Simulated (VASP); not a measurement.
# A VASP study of NbCrP (r2SCAN): structure first, properties next, part 3 of 6

What structure and properties does r2SCAN give NbCrP, and how near are they to the measured ones? The start is a computed cell from the Materials Project.

VASP 6.6.1; r2SCAN, spin-polarised from a ferromagnetic start; plane waves and PAW (Nb_sv, Cr_pv, P).

Still holding for the runs below: The magnetic state follows from one typed start and may not be the lowest. The k-mesh is coarse for a metal.

So far, moment of the cell, from the last line of the log (μB): step 2 (relaxing cell and atoms (r2SCAN)) 7.60. The relaxed cell has a, b, c = 6.266, 3.522, 7.397 Å (conventional setting).

### 3. Second relaxation

The basis stayed that of the start cell while the cell moved. A rerun from the cell reached resets it; the error of the finite cutoff stays.

INCAR reads:

```
SYSTEM = NbCrP
PREC = Accurate
ENCUT = 400
EDIFF = 1E-06
NELM = 100
ISMEAR = 0
SIGMA = 0.05
LREAL = .FALSE.
ALGO = Normal
METAGGA = R2SCAN
LASPH = .TRUE.
NBANDS = 87
ISPIN = 2
MAGMOM = 0 0 0 0 3 3 3 3 0 0 0 0
LMAXMIX = 4
LORBIT = 11
LWAVE = .FALSE.
LCHARG = .FALSE.
KPAR = 8
IBRION = 2
NSW = 60
ISIF = 3
EDIFFG = -0.01
```

POSCAR reads:

```
NbCrP
1.0
    6.2657720832      0.0000000000      0.0000000000
    0.0000000000      3.5223933373      0.0000000000
    0.0000000000      0.0000000000      7.3974006555
Nb Cr P
4 4 4
Direct
    0.5307473135      0.2500000000      0.8269098916
    0.0307473135      0.2500000000      0.6730901084
    0.9692526865      0.7500000000      0.3269098816
    0.4692526865      0.7500000000      0.1730901184
    0.3570116080      0.7500000000      0.5624390798
    0.1429883920      0.2500000000      0.0624390798
    0.8570116080      0.7500000000      0.9375609202
    0.6429883920      0.2500000000      0.4375609202
    0.2688433390      0.2500000000      0.3704867947
    0.7688433390      0.2500000000      0.1295132053
    0.7311566610      0.7500000000      0.6295132053
    0.2311566610      0.7500000000      0.8704867947
```

KPOINTS reads:

```
Automatic mesh
0
Gamma
4 6 3
0 0 0
```

PAW data sets: Nb_sv, Cr_pv and P (PBE family, release 64).

Run with:

```sh
$ mpirun -np 8 vasp_std
```

The program printed:

```text
[banner, memory and clock lines left out]
running    8 mpi-ranks, on    1 nodes
 distrk:  each k-point on    1 cores,    8 groups
 distr:  one band on    1 cores,    1 groups

 POSCAR found type information on POSCAR NbCrP
 POSCAR found :  3 types and      12 ions
 [... a notice as in an earlier step ...]

 [... a notice as in an earlier step ...]

 LDA part: xc-table for (None), standard interpolation
 POSCAR, INCAR and KPOINTS ok, starting setup
 FFT: planning ... GRIDC
 FFT: planning ... GRID_SOFT
 FFT: planning ... GRID
 WAVECAR not read
 entering main loop
       N       E                     dE             d eps       ncg     rms          rms(c)
DAV:   1     0.130356052373E+04    0.13036E+04   -0.54878E+04  8464   0.129E+03
DAV:   2    -0.112456138533E+03   -0.14160E+04   -0.13540E+04  8352   0.495E+02
DAV:   3    -0.235198458241E+03   -0.12274E+03   -0.11427E+03 12016   0.136E+02
DAV:   4    -0.248015430674E+03   -0.12817E+02   -0.12471E+02 13296   0.356E+01
DAV:   5    -0.248935461125E+03   -0.92003E+00   -0.91108E+00 13801   0.822E+00    0.438E+01
DAV:   6    -0.213951407724E+03    0.34984E+02   -0.86351E+01  9541   0.552E+01    0.359E+01
DAV:   7    -0.206382776151E+03    0.75686E+01   -0.50558E+01 10007   0.491E+01    0.193E+01
DAV:   8    -0.204129969354E+03    0.22528E+01   -0.86849E+00  9961   0.146E+01    0.688E+00
DAV:   9    -0.204546814896E+03   -0.41685E+00   -0.18815E+00 12003   0.499E+00    0.451E+00
DAV:  10    -0.204606927209E+03   -0.60112E-01   -0.52167E-01 10698   0.293E+00    0.199E+00
DAV:  11    -0.204635689534E+03   -0.28762E-01   -0.92554E-02 11900   0.134E+00    0.130E+00
DAV:  12    -0.204640649848E+03   -0.49603E-02   -0.17664E-02 11726   0.460E-01    0.829E-01
DAV:  13    -0.204641265836E+03   -0.61599E-03   -0.41033E-03 12120   0.219E-01    0.384E-01
DAV:  14    -0.204641571338E+03   -0.30550E-03   -0.70024E-04 11713   0.111E-01    0.130E-01
DAV:  15    -0.204641661111E+03   -0.89773E-04   -0.43236E-04 11032   0.780E-02    0.508E-02
DAV:  16    -0.204641666367E+03   -0.52564E-05   -0.51577E-05 12872   0.282E-02    0.248E-02
DAV:  17    -0.204641650020E+03    0.16348E-04   -0.60658E-06  9920   0.937E-03    0.109E-02
DAV:  18    -0.204641653490E+03   -0.34698E-05   -0.10110E-06  6545   0.513E-03    0.433E-03
DAV:  19    -0.204641653015E+03    0.47467E-06   -0.26980E-07  6272   0.292E-03
   1 F= -.20464165E+03 E0= -.20463889E+03  d E =-.204642E+03  mag=     7.6044
 curvature:   0.00 expect dE= 0.000E+00 dE for cont linesearch  0.000E+00
 trial: gam= 0.00000 g(F)=  0.546E-05 g(S)=  0.657E-04 ort = 0.000E+00 (trialstep = 0.100E+01)
 search vector abs. value=  0.712E-04
 reached required accuracy - stopping structural energy minimisation
```

Run time: 4.2 min. Hardware: 8 MPI ranks of AMD EPYC 7R43, shared host; peak memory 3.6 GiB.

OUTCAR, selected parts (step 3):

```text
  LATTYP: Found a simple orthorhombic cell.
 ALAT       =     3.5223933373
 B/A-ratio  =     1.7788394092
 C/A-ratio  =     2.1001063615

 Found     24 irreducible k-points:

   ENCUT  =  400.0 eV  29.40 Ry    5.42 a.u.  10.22  5.74 12.06*2*pi/ulx,y,z

   NELECT =     120.0000    total number of electrons

 E-fermi :  12.1361

 spin component 1
 k-point     1 :       0.0000    0.0000    0.0000
  band No.  band energies     occupation
    ...
     59      11.1834      1.00000
     60      11.4188      1.00000
     61      11.5279      1.00000
     62      11.6007      1.00000
     63      11.8839      1.00000
     64      12.3376      0.00000
     65      12.5019      0.00000
     66      12.7700      0.00000
     67      12.9667      0.00000
     68      13.0409      0.00000
    ...

 k-point     2 :       0.2500    0.0000    0.0000
  band No.  band energies     occupation
    ...
     60      11.4736      1.00000
     61      11.6020      1.00000
     62      11.6318      1.00000
     63      12.0295      0.99872
     64      12.1176      0.70042
     65      12.2828      0.00002
     66      12.8059      0.00000
     67      12.9905      0.00000
     68      12.9948      0.00000
     69      13.5812      0.00000
    ...

 k-point     3 :       0.5000    0.0000    0.0000
  band No.  band energies     occupation
    ...
     60      11.4503      1.00000
     61      11.5167      1.00000
     62      11.5167      1.00000
     63      11.8482      1.00000
     64      11.8482      1.00000
     65      12.4981      0.00000
     66      12.4981      0.00000
     67      12.7971      0.00000
     68      12.7971      0.00000
     69      13.9961      0.00000
    ...

 k-point     4 :       0.0000    0.1667    0.0000
  band No.  band energies     occupation
    ...
     59      11.0853      1.00000
     60      11.5109      1.00000
     61      11.7152      1.00000
     62      11.7467      1.00000
     63      11.8087      1.00000
     64      12.3282      0.00000
     65      12.5063      0.00000
     66      12.9004      0.00000
     67      12.9112      0.00000
     68      13.2102      0.00000
    ...

  Total        0.0780205      0.1010312      0.0074438     -0.0000000      0.0000000      0.0000000
  in kB        0.7656459      0.9914584      0.0730491     -0.0000000      0.0000000      0.0000000
  external PRESSURE =       0.6100511 kB  Pullay stress =       0.0000000 kB

  energy-cutoff  :      400.00
  volume of cell :      163.26
      direct lattice vectors                 reciprocal lattice vectors
     6.265772083  0.000000000  0.000000000     0.159597251  0.000000000  0.000000000
     0.000000000  3.522393337  0.000000000     0.000000000  0.283897880  0.000000000
     0.000000000  0.000000000  7.397400656     0.000000000  0.000000000  0.135182620

 POSITION                                       TOTAL-FORCE (eV/Angst)
 -----------------------------------------------------------------------------------
      3.32554      0.88060      6.11698         0.000892     -0.000000     -0.003541
      0.19266      0.88060      4.97912         0.000892     -0.000000      0.003541
      6.07312      2.64180      2.41828        -0.000892     -0.000000     -0.003541
      2.94023      2.64180      1.28042        -0.000892      0.000000      0.003541
      2.23695      2.64180      4.16059        -0.003153      0.000000      0.000817
      0.89593      0.88060      0.46189         0.003153      0.000000      0.000817
      5.36984      2.64180      6.93551        -0.003153      0.000000     -0.000817
      4.02882      0.88060      3.23681         0.003153     -0.000000     -0.000817
      1.68451      0.88060      2.74064        -0.001883     -0.000000     -0.000907
      4.81740      0.88060      0.95806        -0.001883     -0.000000      0.000907
      4.58126      2.64180      4.65676         0.001883     -0.000000      0.000907
      1.44837      2.64180      6.43934         0.001883      0.000000     -0.000907
 -----------------------------------------------------------------------------------
    total drift:                                0.000240      0.000000     -0.000184

  FREE ENERGIE OF THE ION-ELECTRON SYSTEM (eV)
  ---------------------------------------------------
  free  energy   TOTEN  =      -204.6416530149 eV

  energy  without entropy=     -204.6361177064  energy(sigma->0) =     -204.63888536

 total charge
# of ion       s       p       d       tot
------------------------------------------
    1        2.151   6.028   2.466  10.645
    2        2.151   6.028   2.466  10.645
    3        2.151   6.028   2.466  10.645
    4        2.151   6.028   2.466  10.645
    5        0.451   6.377   4.322  11.150
    6        0.451   6.377   4.322  11.150
    7        0.451   6.377   4.322  11.150
    8        0.451   6.377   4.322  11.150
    9        0.986   1.551   0.000   2.537
   10        0.986   1.551   0.000   2.537
   11        0.986   1.551   0.000   2.537
   12        0.986   1.551   0.000   2.537
--------------------------------------------------
tot         14.354  55.824  27.151  97.328

[... 7 parts as in an earlier step ...]

[... 10 further parts left out ...]
```

Little changed from the start: no atom moved by 0.005 Å and no cell edge by 0.1 %.

Numbers from this step:

```yaml
free_energy_toten: -204.6417 eV
energy_at_zero_smearing: -204.6389 eV
pressure: 0.06101 GPa
scf_cycles_over_all_ionic_steps: 19
```

It ends with a largest force of 0.004 eV/Å and a pressure of 0.06 GPa. The volume moved by under 0.01 %: the run met its threshold at the first step.

### 4. Single point with fields (r2SCAN)

The relaxed cell gets a fresh self-consistent run, on a basis set for its own volume, to fix the density and to check the remaining stress.

Changes to INCAR since step 3:

```diff
@@ -17,7 +17,5 @@
 LWAVE = .FALSE.
-LCHARG = .FALSE.
-KPAR = 8
-IBRION = 2
-NSW = 60
-ISIF = 3
-EDIFFG = -0.01
+LCHARG = .TRUE.
+ISIF = 2
+LELF = .TRUE.
+LVHAR = .TRUE.
```

POSCAR is that of step 3.

KPOINTS is that of step 3.

Run with:

```sh
$ mpirun -np 8 vasp_std
```

The program printed:

```text
[banner, memory and clock lines left out]
running    8 mpi-ranks, on    1 nodes
 distrk:  each k-point on    8 cores,    1 groups
 distr:  one band on    1 cores,    8 groups

 POSCAR found type information on POSCAR NbCrP
 POSCAR found :  3 types and      12 ions
 [... a notice as in an earlier step ...]

 [... a notice as in an earlier step ...]

 LDA part: xc-table for (None), standard interpolation
|                                                                             |
|           W    W    AA    RRRRR   N    N  II  N    N   GGGG   !!!           |
|           W    W   A  A   R    R  NN   N  II  NN   N  G    G  !!!           |
|           W    W  A    A  R    R  N N  N  II  N N  N  G       !!!           |
|           W WW W  AAAAAA  RRRRR   N  N N  II  N  N N  G  GGG   !            |
|           WW  WW  A    A  R   R   N   NN  II  N   NN  G    G                |
|           W    W  A    A  R    R  N    N  II  N    N   GGGG   !!!           |
|                                                                             |
|     The number of bands has been changed from the values supplied in        |
|     The orbitals not found in the WAVECAR file will be initialized with     |
|     random numbers, which is usually adequate. For correlated               |
|     calculations, however, you should redo the groundstate calculation.     |
|     I found NBANDS = 87. Now, NBANDS = 88.                                  |
|                                                                             |

 POSCAR, INCAR and KPOINTS ok, starting setup
 FFT: planning ... GRIDC
 FFT: planning ... GRID_SOFT
 FFT: planning ... GRID
 WAVECAR not read
 entering main loop
       N       E                     dE             d eps       ncg     rms          rms(c)
DAV:   1     0.130662847204E+04    0.13066E+04   -0.54691E+04  8552   0.128E+03
DAV:   2    -0.113887585286E+03   -0.14205E+04   -0.13579E+04  8456   0.491E+02
DAV:   3    -0.235402318463E+03   -0.12151E+03   -0.11294E+03 12104   0.135E+02
DAV:   4    -0.248125693747E+03   -0.12723E+02   -0.12407E+02 13480   0.352E+01
DAV:   5    -0.248937039143E+03   -0.81135E+00   -0.80292E+00 13952   0.773E+00    0.438E+01
DAV:   6    -0.213942436555E+03    0.34995E+02   -0.83351E+01  9648   0.546E+01    0.357E+01
DAV:   7    -0.206446312897E+03    0.74961E+01   -0.48699E+01 10112   0.484E+01    0.193E+01
DAV:   8    -0.204142740095E+03    0.23036E+01   -0.85656E+00 10296   0.145E+01    0.704E+00
DAV:   9    -0.204543247029E+03   -0.40051E+00   -0.17499E+00 12144   0.481E+00    0.450E+00
DAV:  10    -0.204606865633E+03   -0.63619E-01   -0.55156E-01 10776   0.303E+00    0.192E+00
DAV:  11    -0.204635639589E+03   -0.28774E-01   -0.95697E-02 11520   0.141E+00    0.120E+00
DAV:  12    -0.204640671856E+03   -0.50323E-02   -0.19384E-02 12152   0.470E-01    0.751E-01
DAV:  13    -0.204641236706E+03   -0.56485E-03   -0.35265E-03 11928   0.201E-01    0.358E-01
DAV:  14    -0.204641533784E+03   -0.29708E-03   -0.52333E-04 11896   0.934E-02    0.140E-01
DAV:  15    -0.204641657220E+03   -0.12344E-03   -0.52045E-04 10920   0.827E-02    0.545E-02
DAV:  16    -0.204641666803E+03   -0.95828E-05   -0.56099E-05 12968   0.298E-02    0.230E-02
DAV:  17    -0.204641649621E+03    0.17182E-04   -0.62816E-06  9856   0.102E-02    0.105E-02
DAV:  18    -0.204641652977E+03   -0.33565E-05   -0.14716E-06  7112   0.566E-03    0.439E-03
DAV:  19    -0.204641653085E+03   -0.10802E-06   -0.29210E-07  6232   0.286E-03
   1 F= -.20464165E+03 E0= -.20463889E+03  d E =-.553531E-02  mag=     7.6044
```

The job ended after 4 min (8 MPI ranks; peak memory 1.2 GiB; 32 min of CPU time).

From OUTCAR (step 4):

```text
 Found     24 irreducible k-points:

   k-points           NKPTS =     24   k-points in BZ     NKDIM =     24   number of bands    NBANDS=     88

   NELECT =     120.0000    total number of electrons

 E-fermi :  12.1361

 spin component 1
 k-point     1 :       0.0000    0.0000    0.0000
  band No.  band energies     occupation
    ...
     59      11.1834      1.00000
     60      11.4188      1.00000
     61      11.5279      1.00000
     62      11.6007      1.00000
     63      11.8839      1.00000
     64      12.3376      0.00000
     65      12.5019      0.00000
     66      12.7700      0.00000
     67      12.9666      0.00000
     68      13.0409      0.00000
    ...

 k-point     2 :       0.2500    0.0000    0.0000
  band No.  band energies     occupation
    ...
     60      11.4736      1.00000
     61      11.6020      1.00000
     62      11.6318      1.00000
     63      12.0295      0.99872
     64      12.1176      0.70040
     65      12.2828      0.00002
     66      12.8059      0.00000
     67      12.9905      0.00000
     68      12.9948      0.00000
     69      13.5812      0.00000
    ...

 k-point     3 :       0.5000    0.0000    0.0000
  band No.  band energies     occupation
    ...
     60      11.4503      1.00000
     61      11.5166      1.00000
     62      11.5166      1.00000
     63      11.8482      1.00000
     64      11.8482      1.00000
     65      12.4981      0.00000
     66      12.4981      0.00000
     67      12.7971      0.00000
     68      12.7971      0.00000
     69      13.9961      0.00000
    ...

 k-point     5 :       0.2500    0.1667    0.0000
  band No.  band energies     occupation
    ...
     59      11.3053      1.00000
     60      11.4511      1.00000
     61      11.6704      1.00000
     62      11.7057      1.00000
     63      11.8516      1.00000
     64      12.3390      0.00000
     65      12.5576      0.00000
     66      12.6574      0.00000
     67      12.9134      0.00000
     68      13.0024      0.00000
    ...

  Total        0.0800434      0.1031476      0.0094360      0.0000000      0.0000000      0.0000000
  in kB        0.7854966      1.0122277      0.0925992      0.0000000      0.0000000      0.0000000
  external PRESSURE =       0.6301078 kB  Pullay stress =       0.0000000 kB

 POSITION                                       TOTAL-FORCE (eV/Angst)
 -----------------------------------------------------------------------------------
      3.32554      0.88060      6.11698         0.000903      0.000000     -0.003602
      0.19266      0.88060      4.97912         0.000903     -0.000000      0.003602
      6.07312      2.64180      2.41828        -0.000903      0.000000     -0.003602
      2.94023      2.64180      1.28042        -0.000903     -0.000000      0.003602
      2.23695      2.64180      4.16059        -0.003098      0.000000      0.000824
      0.89593      0.88060      0.46189         0.003098     -0.000000      0.000824
      5.36984      2.64180      6.93551        -0.003098      0.000000     -0.000824
      4.02882      0.88060      3.23681         0.003098     -0.000000     -0.000824
      1.68451      0.88060      2.74064        -0.001878      0.000000     -0.000908
      4.81740      0.88060      0.95806        -0.001878      0.000000      0.000908
      4.58126      2.64180      4.65676         0.001878      0.000000      0.000908
      1.44837      2.64180      6.43934         0.001878      0.000000     -0.000908
 -----------------------------------------------------------------------------------
    total drift:                                0.000240      0.000000     -0.000184

  FREE ENERGIE OF THE ION-ELECTRON SYSTEM (eV)
  ---------------------------------------------------
  free  energy   TOTEN  =      -204.6416530854 eV

  energy  without entropy=     -204.6361177756  energy(sigma->0) =     -204.63888543

[... 16 parts as in an earlier step ...]

[... 3 further parts left out ...]
```

With spin, VASP writes an ELF for each channel.

Numbers from this step:

```
SCF cycles : 19
bands      : 88
pressure   : 0.06301 GPa
```

Valence electrons inside each PAW sphere by angular momentum. Sphere charges, by row:

| atom | s (e) | p (e) | d (e) | tot (e) |
| --- | --- | --- | --- | --- |
| Nb1 | 2.151 | 6.028 | 2.466 | 10.64 |
| Nb2 | 2.151 | 6.028 | 2.466 | 10.64 |
| Nb3 | 2.151 | 6.028 | 2.466 | 10.64 |
| Nb4 | 2.151 | 6.028 | 2.466 | 10.64 |
| Cr5 | 0.451 | 6.377 | 4.322 | 11.15 |
| Cr6 | 0.451 | 6.377 | 4.322 | 11.15 |
| Cr7 | 0.451 | 6.377 | 4.322 | 11.15 |
| Cr8 | 0.451 | 6.377 | 4.322 | 11.15 |
| P9 | 0.986 | 1.551 | 0 | 2.537 |
| P10 | 0.986 | 1.551 | 0 | 2.537 |
| P11 | 0.986 | 1.551 | 0 | 2.537 |
| P12 | 0.986 | 1.551 | 0 | 2.537 |

Spin density in the ac plane at fractional y = 0.250, with atoms of Nb and Cr and P within 0.2 Å of it.

Values in e/Å³, 11 rows by 16 columns, each cell a mean:
```
0.0 0.1 0.2 0.1 0.0 0.0 0.0 0.0 0.0 0.0 0.0 0.0 0.0 0.0 0.0 0.0
0.0 0.0 0.0 0.0 0.0 0.0 0.0 0.0 0.0 0.0 0.0 0.0 0.0 0.0 0.0 0.0
0.0 0.0 0.0 0.0 0.0 0.0 0.0 0.0 0.0 0.0 0.0 0.0 0.0 0.0 0.0 0.0
0.0 0.0 0.0 0.0 0.0 0.0 0.0 0.0 0.0 0.0 0.0 0.0 0.0 0.0 0.0 0.0
0.0 0.0 0.0 0.0 0.0 0.0 0.0 0.0 0.0 0.1 0.1 0.1 0.0 0.0 0.0 0.0
0.0 0.0 0.0 0.0 0.0 0.0 0.0 0.0 0.2 0.8 1.4 0.8 0.2 0.0 0.0 0.0
0.0 0.0 0.0 0.0 0.0 0.0 0.0 0.0 0.2 0.9 1.5 0.9 0.2 0.0 0.0 0.0
0.0 0.0 0.0 0.0 0.0 0.0 0.0 0.0 0.0 0.1 0.1 0.1 0.0 0.0 0.0 0.0
0.0 0.0 0.1 0.1 0.0 0.0 0.0 0.0 0.0 0.0 0.0 0.0 0.0 0.0 0.0 0.0
0.2 0.6 1.1 0.7 0.2 0.0 0.0 0.0 0.0 0.0 0.0 0.0 0.0 0.0 0.0 0.0
0.2 1.0 1.8 1.1 0.3 0.1 0.0 0.0 0.0 0.0 0.0 0.0 0.0 0.0 0.0 0.0
```
Columns run along a (6.3 Å), rows up along c (7.4 Å). Atoms in or near the plane, at fractional coordinates: Nb at (0.53, 0.83), Nb at (0.03, 0.67), Cr at (0.14, 0.06), Cr at (0.64, 0.44), P at (0.27, 0.37), P at (0.77, 0.13).

ELF of up spins in the ac plane at fractional y = 0.250, with atoms of Nb and Cr and P within 0.2 Å of it. It is the smooth field of the valence electrons, not physical close to the nuclei.

Ten even steps from '0' (0.02) to '9' (0.76), each cell a mean:
```
23322332331245433
33223324886223323
23333228888523322
33223238889623311
88412226898412226
89832312464122158
88832321122233169
98622322333333248
65224433323222324
22367754233332332
46898885241033344
58984587341033344
48972388423332343
36986798522234542
35799986444689864
32346764347998886
22332443358953697
33233344469952696
32014344568986784
23233243234788763
```
Columns run along a (6.3 Å), rows up along c (7.4 Å). Atoms in or near the plane, at fractional coordinates: Nb at (0.53, 0.83), Nb at (0.03, 0.67), Cr at (0.14, 0.06), Cr at (0.64, 0.44), P at (0.27, 0.37), P at (0.77, 0.13).

Electrostatic potential energy in the ac plane at fractional y = 0.250, with atoms of Nb and Cr and P within 0.2 Å of it. With pseudopotentials it is smooth inside the atoms' cores, unlike the true potential.

Values in eV, 11 rows by 16 columns, each cell a mean:
```
 -2 -11 -17 -12  -3  -1  -6 -21 -33 -29 -13  -3  -1   1   2   1
 -4  -4  -2   0   0  -3 -26 -61 -74 -70 -45  -9   0   2   1  -2
-51 -46 -23  -4   0  -2 -16 -46 -61 -56 -31  -6   0  -1 -12 -36
-76 -72 -47 -10   0   1   0  -5  -9  -8  -3   0   0  -3 -28 -63
-45 -40 -20  -4   0   1   2   1  -1  -6 -10  -7  -2  -2 -10 -31
 -2  -3  -5 -13 -21 -14  -3  -2 -16 -41 -51 -42 -18  -1   1  -1
  1  -2 -17 -65 -76 -67 -22  -5 -18 -43 -53 -44 -19  -1   1   2
  1  -1 -10 -43 -59 -46 -13  -2  -2  -8 -13 -11  -4  -1   0   1
 -1  -4  -8  -7  -5  -3   0   1   1   0  -7 -31 -46 -33  -9  -1
-14 -37 -47 -38 -15  -1   1   1   1  -2 -19 -68 -77 -71 -24  -4
-19 -46 -57 -47 -21  -2   1   1   0  -1  -6 -23 -35 -24  -6  -3
```
Columns run along a (6.3 Å; values clipped at the 3rd and 97th percentile), rows up along c (7.4 Å). Atoms in or near the plane, at fractional coordinates: Nb at (0.53, 0.83), Nb at (0.03, 0.67), Cr at (0.14, 0.06), Cr at (0.64, 0.44), P at (0.27, 0.37), P at (0.77, 0.13).

In this run the pressure is 0.06 GPa, small enough to go on.

[end of part 3 of 6]

[Lines on the potential files, build, host, timing and source positions are cut from VASP's logs without a mark.]

[Logs are printed without paths, hosts, clocks, repeated set-up lines and the standing remarks that a program may print on its own settings, such as how far it seeks lower states.]

[Hosts, paths, dates, database ids (printed as entryN), source tags and the programs' standing remarks are cut or masked in the printed files.]

[A measured line is paired with the nearest computed mode of its activity, which favours agreement.]

[In band tables of VASP the shares of atoms and orbitals are scaled to a sum of 1 inside the atoms' spheres.]
